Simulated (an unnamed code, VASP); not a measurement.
## NiS: VASP beside the unnamed code

Aim: how closely do two programs agree when they are given the same cell, functional and k mesh? The cell comes out of the VASP series on this material, whose earlier steps may have relaxed, scaled or displaced it; both programs get it as it stands.

Program: the unnamed code. Level of theory: plane waves, with VASP 6.6.1 beside it; relaxation of cell and atoms at PBEsol and relaxation of cell and atoms at LDA, DFT+U. Results are calculated unless marked as measured.

## Step 1: The starting structure

The structure is hexagonal, space group P6_3/mmc (No. 194). The conventional cell has a = 3.406 Å, b = 3.406 Å, c = 5.076 Å, α = 90.00°, β = 90.00°, γ = 120.00°. Nearest to Ni lie 6 S at 2.34 Å and 2 Ni at 2.54 Å. Nearest to S lie 6 Ni at 2.34 Å. Farther neighbours and most contacts between anions are not listed.

## Step 2: VASP: relaxation of cell and atoms, PBEsol

The relaxed volume is the usual yardstick between codes: its relative difference is about their pressure difference at one cell divided by the bulk modulus.

Lines of VASP's logs that name or quote its potential files are left out.

Contents of INCAR:

```
SYSTEM = NiS
PREC = Accurate
ENCUT = 450
EDIFF = 1E-06
NELM = 100
ISMEAR = 1
SIGMA = 0.15
LREAL = .FALSE.
ALGO = Normal
GGA = PS
NBANDS = 24
ISPIN = 2
MAGMOM = 1 -1 0 0
LMAXMIX = 4
LORBIT = 11
LWAVE = .FALSE.
LCHARG = .FALSE.
KPAR = 4
IBRION = 2
NSW = 50
ISIF = 3
EDIFFG = -0.004
```

Contents of POSCAR:

```
NiS
1.0
    3.4059360900      0.0000000000      0.0000000000
   -1.7029680451      2.9496271777      0.0000000000
    0.0000000000      0.0000000000      5.0763183624
Ni S
2 2
Direct
    0.0000000000      0.0000000000      0.5000000000
    0.0000000000      0.0000000000      0.0000000000
    0.6666666667      0.3333333333      0.7500000000
    0.3333333333      0.6666666667      0.2500000000
```

Contents of KPOINTS:

```
Automatic mesh
0
Gamma
12 12 8
0 0 0
```

The projector-augmented-wave data sets are Ni and S (PBE family, release 64).

The run is started by

```sh
mpirun -np 4 vasp_std
```

Numbers of over 12 decimals in the logs are rounded to 6 here.

What it wrote:

```text
[banner, memory and clock lines left out]
running    4 mpi-ranks, on    1 nodes
 distrk:  each k-point on    1 cores,    4 groups
 distr:  one band on    1 cores,    1 groups

 POSCAR found type information on POSCAR NiS
 POSCAR found :  2 types and       4 ions
|                                                                             |
|               ----> ADVICE to this user running VASP <----                  |
|                                                                             |
|     You enforced a specific xc type in the INCAR file but a different       |
|     [... a line on the potential file left out ...]
|     I HOPE YOU KNOW WHAT YOU ARE DOING!                                     |
|                                                                             |

 LDA part: xc-table for (Slater+PW92), standard interpolation
 POSCAR, INCAR and KPOINTS ok, starting setup
 FFT: planning ... GRIDC
 FFT: planning ... GRID_SOFT
 FFT: planning ... GRID
 WAVECAR not read
 entering main loop
       N       E                     dE             d eps       ncg     rms          rms(c)
DAV:   1     0.195518950074E+03    0.19552E+03   -0.12991E+04  9248   0.140E+03
DAV:   2    -0.862291678728E+01   -0.20414E+03   -0.19026E+03  9672   0.300E+02
DAV:   3    -0.243056417194E+02   -0.15683E+02   -0.15048E+02 11520   0.939E+01
DAV:   4    -0.247657977692E+02   -0.46016E+00   -0.45907E+00 10712   0.163E+01
DAV:   5    -0.247832033128E+02   -0.17406E-01   -0.17402E-01 12440   0.320E+00    0.225E+01
DAV:   6    -0.266038588901E+02   -0.18207E+01   -0.28374E+01 10776   0.102E+02    0.237E+01
DAV:   7    -0.224641003238E+02    0.41398E+01   -0.10520E+01 10560   0.796E+01    0.789E+00
DAV:   8    -0.225685167698E+02   -0.10442E+00   -0.12505E+00 12632   0.840E+00    0.243E+00
DAV:   9    -0.225432376109E+02    0.25279E-01   -0.49884E-02 13040   0.411E+00    0.791E-01
DAV:  10    -0.225428764569E+02    0.36115E-03   -0.10633E-02 14056   0.981E-01    0.376E-01
DAV:  11    -0.225428670940E+02    0.93629E-05   -0.15942E-03 14632   0.762E-01    0.112E-01
DAV:  12    -0.225429441890E+02   -0.77095E-04   -0.32099E-04 14296   0.342E-01    0.551E-02
DAV:  13    -0.225429692964E+02   -0.25107E-04   -0.58151E-05 13112   0.851E-02    0.374E-02
DAV:  14    -0.225429635608E+02    0.57357E-05   -0.97822E-06 13960   0.413E-02    0.174E-02
DAV:  15    -0.225429633853E+02    0.17547E-06   -0.49883E-06 12720   0.366E-02
   1 F= -.22542963E+02 E0= -.22542670E+02  d E =-.225430E+02  mag=    -0.0000
 curvature:   0.00 expect dE= 0.000E+00 dE for cont linesearch  0.000E+00
 trial: gam= 0.00000 g(F)=  0.310E-47 g(S)=  0.385E-04 ort = 0.000E+00 (trialstep = 0.100E+01)
 search vector abs. value=  0.385E-04
 bond charge predicted
       N       E                     dE             d eps       ncg     rms          rms(c)
DAV:   1    -0.225435117637E+02   -0.54820E-03   -0.62220E-03  9928   0.114E+00    0.210E-01
DAV:   2    -0.225437341243E+02   -0.22236E-03   -0.48901E-03 10336   0.149E+00    0.219E-01
DAV:   3    -0.225429851234E+02    0.74900E-03   -0.16245E-03 10384   0.925E-01    0.489E-02
DAV:   4    -0.225429631636E+02    0.21960E-04   -0.14034E-04 10560   0.818E-02    0.219E-02
DAV:   5    -0.225429608436E+02    0.23200E-05   -0.50162E-06 12416   0.308E-02    0.122E-02
DAV:   6    -0.225429606742E+02    0.16938E-06   -0.22798E-06  7672   0.122E-02
   2 F= -.22542961E+02 E0= -.22542663E+02  d E =0.271109E-05  mag=    -0.0000
 trial-energy change:    0.000003  1 .order   -0.000019   -0.000039    0.000000
 step:   0.9936(harm=  0.9936)  dis= 0.00000  next Energy=   -22.542983 (dE=-0.191E-04)
 reached required accuracy - stopping structural energy minimisation
```

OUTCAR, selected parts (step 2):

```text
ion  position               nearest neighbor table
   1  0.000  0.000  0.500-   3 2.34   4 2.34   3 2.34   4 2.34   3 2.34   4 2.34   2 2.54   2 2.54

  LATTYP: Found a hexagonal cell.
 ALAT       =     3.4059360900
 C/A-ratio  =     1.4904326530

 Subroutine GETGRP returns: Found 24 space group operations
 (whereof 12 operations were pure point group operations)

The static configuration has the point symmetry D_3d.
 The point group associated with its full space group is D_6h.

 Found     95 irreducible k-points:

   k-points           NKPTS =     95   k-points in BZ     NKDIM =     95   number of bands    NBANDS=     24

   dimension x,y,z NGX =    24 NGY =   24 NGZ =   36
   dimension x,y,z NGXF=    48 NGYF=   48 NGZF=   72

   ENCUT  =  450.0 eV  33.07 Ry    5.75 a.u.   5.89  5.89  8.78*2*pi/ulx,y,z

   NELECT =      32.0000    total number of electrons

 k-points in reciprocal lattice and weights: Automatic mesh
   0.00000000  0.00000000  0.00000000       0.001
   0.08333333  0.00000000  0.00000000       0.005
   0.16666667 -0.00000000  0.00000000       0.005
   0.25000000  0.00000000  0.00000000       0.005
   0.33333333  0.00000000  0.00000000       0.005
   0.41666667  0.00000000  0.00000000       0.005
   0.50000000  0.00000000  0.00000000       0.003
   0.08333333  0.08333333  0.00000000       0.005
   0.16666667  0.08333333  0.00000000       0.010
[...]
0.33333333  0.25000000  0.50000000       0.010
   0.33333333  0.33333333  0.50000000       0.002

 average (electrostatic) potential at core
       1 -82.0719       2 -82.0719       3 -83.3953       4 -83.3953

 E-fermi :   9.3725

 spin component 1
 k-point     1 :       0.0000    0.0000    0.0000
  band No.  band energies     occupation
    ...
     12       7.6430      1.00000
     13       7.8654      1.00000
     14       7.8654      1.00000
     15       8.7516      1.00000
     16       9.1303      1.02236
     17      11.0035     -0.00000
     18      11.0035     -0.00000
     19      12.6520      0.00000
     20      14.2288      0.00000
     21      15.9086      0.00000
    ...

 k-point     2 :       0.0833    0.0000    0.0000
  band No.  band energies     occupation
    ...
     12       7.7688      1.00000
     13       7.8288      1.00000
     14       7.8630      1.00000
     15       9.0287      1.00278
     16       9.1089      1.01611
     17      10.5732     -0.00000
     18      10.9260     -0.00000
     19      13.2459      0.00000
     20      14.6683      0.00000
     21      15.8017      0.00000
    ...

 k-point     3 :       0.1667   -0.0000    0.0000
  band No.  band energies     occupation
    ...
     11       7.4881      1.00000
     12       7.7753      1.00000
     13       7.8577      1.00000
     14       7.8992      1.00000
     15       9.0245      1.00249
     16       9.5545     -0.03544
     17       9.8861     -0.00001
     18      10.8225     -0.00000
     19      13.9832      0.00000
     20      15.5032      0.00000
    ...

 k-point     4 :       0.2500    0.0000    0.0000
  band No.  band energies     occupation
    ...
     12       7.7196      1.00000
     13       7.8473      1.00000
     14       7.8555      1.00000
     15       8.8501      1.00000
     16       9.2583      0.97954
     17       9.9807     -0.00000
     18      10.8489     -0.00000
     19      14.0501      0.00000
     20      15.6249      0.00000
     21      15.7103      0.00000
    ...

 k-point     5 :       0.3333    0.0000    0.0000
  band No.  band energies     occupation
    ...
     12       7.6600      1.00000
     13       7.6728      1.00000
     14       7.8637      1.00000
     15       8.5423      1.00000
     16       8.8207      1.00000
     17      10.1524     -0.00000
     18      10.9751     -0.00000
     19      13.9175      0.00000
     20      14.9334      0.00000
     21      15.0512      0.00000
    ...

 k-point     6 :       0.4167    0.0000    0.0000
  band No.  band energies     occupation
    ...
     12       7.5076      1.00000
     13       7.5904      1.00000
     14       7.8829      1.00000
     15       8.1821      1.00000
     16       8.6306      1.00000
     17      10.1449     -0.00000
     18      11.0954     -0.00000
     19      13.8787      0.00000
     20      14.4291      0.00000
     21      14.7648      0.00000
    ...

  Total        0.0021608      0.0021608     -0.0029249     -0.0000000      0.0000000     -0.0000000
  in kB        0.0679640      0.0679640     -0.0919987     -0.0000000      0.0000000     -0.0000000
  external PRESSURE =       0.0146431 kB  Pullay stress =       0.0000000 kB

  energy-cutoff  :      450.00
  volume of cell :       50.94
      direct lattice vectors                 reciprocal lattice vectors
     3.404703617  0.000000000  0.000000000     0.293711322  0.169574311  0.000000000
    -1.702351809  2.948559825 -0.000000000    -0.000000000  0.339148621 -0.000000000
    -0.000000000  0.000000000  5.074033153    -0.000000000  0.000000000  0.197081881

 POSITION                                       TOTAL-FORCE (eV/Angst)
 -----------------------------------------------------------------------------------
     -0.00000      0.00000      2.53702         0.000000     -0.000000      0.000000
     -0.00000      0.00000      5.07403         0.000000     -0.000000      0.000000
      1.70235      0.98285      3.80552        -0.000000      0.000000      0.000000
     -0.00000      1.96571      1.26851         0.000000     -0.000000     -0.000000
 -----------------------------------------------------------------------------------
    total drift:                               -0.000000      0.000000      0.000000

  FREE ENERGIE OF THE ION-ELECTRON SYSTEM (eV)
  ---------------------------------------------------
  free  energy   TOTEN  =       -22.5429606742 eV

  energy  without entropy=      -22.5420681344  energy(sigma->0) =      -22.54266316

 reached required accuracy - stopping structural energy minimisation

 total charge
# of ion       s       p       d       tot
------------------------------------------
    1        0.418   0.520   8.454   9.393
    2        0.418   0.520   8.454   9.393
    3        1.349   2.277   0.000   3.626
    4        1.349   2.277   0.000   3.626
--------------------------------------------------
tot          3.534   5.595  16.908  26.037

 magnetization (x)
# of ion       s       p       d       tot
------------------------------------------
    1       -0.000  -0.000   0.000   0.000
    2        0.000   0.000  -0.000  -0.000
    3        0.000   0.000   0.000   0.000
    4        0.000   0.000   0.000   0.000
--------------------------------------------------
tot          0.000   0.000   0.000   0.000

[... 1 further part left out ...]
```

CONTCAR:

```
NiS
   1.00000000000000
     3.4047036172966796    0.0000000000000418    0.0000000000000000
    -1.7023518087482674    2.9485598250293310   -0.0000000000000000
    -0.0000000000000000    0.0000000000000000    5.0740331532048835
  Ni              S
     2     2
Direct
     0.0000000000000000    0.0000000000000000    0.5000000000000000
     0.0000000000000000    0.0000000000000000    1.0000000000000000
     0.6666666667000030    0.3333333332999970    0.7500000000000000
     0.3333333332999970    0.6666666667000030    0.2500000000000000
```

[end of part 1 of 2]

[Lines on the potential files, build, host, timing and source positions are cut from VASP's logs without a mark.]

[Logs are printed without paths, hosts, clocks, repeated set-up lines and the standing remarks that a program may print on its own settings, such as how far it seeks lower states.]

[Hosts, paths, dates, database ids (printed as entryN), source tags and the programs' standing remarks are cut or masked in the printed files.]
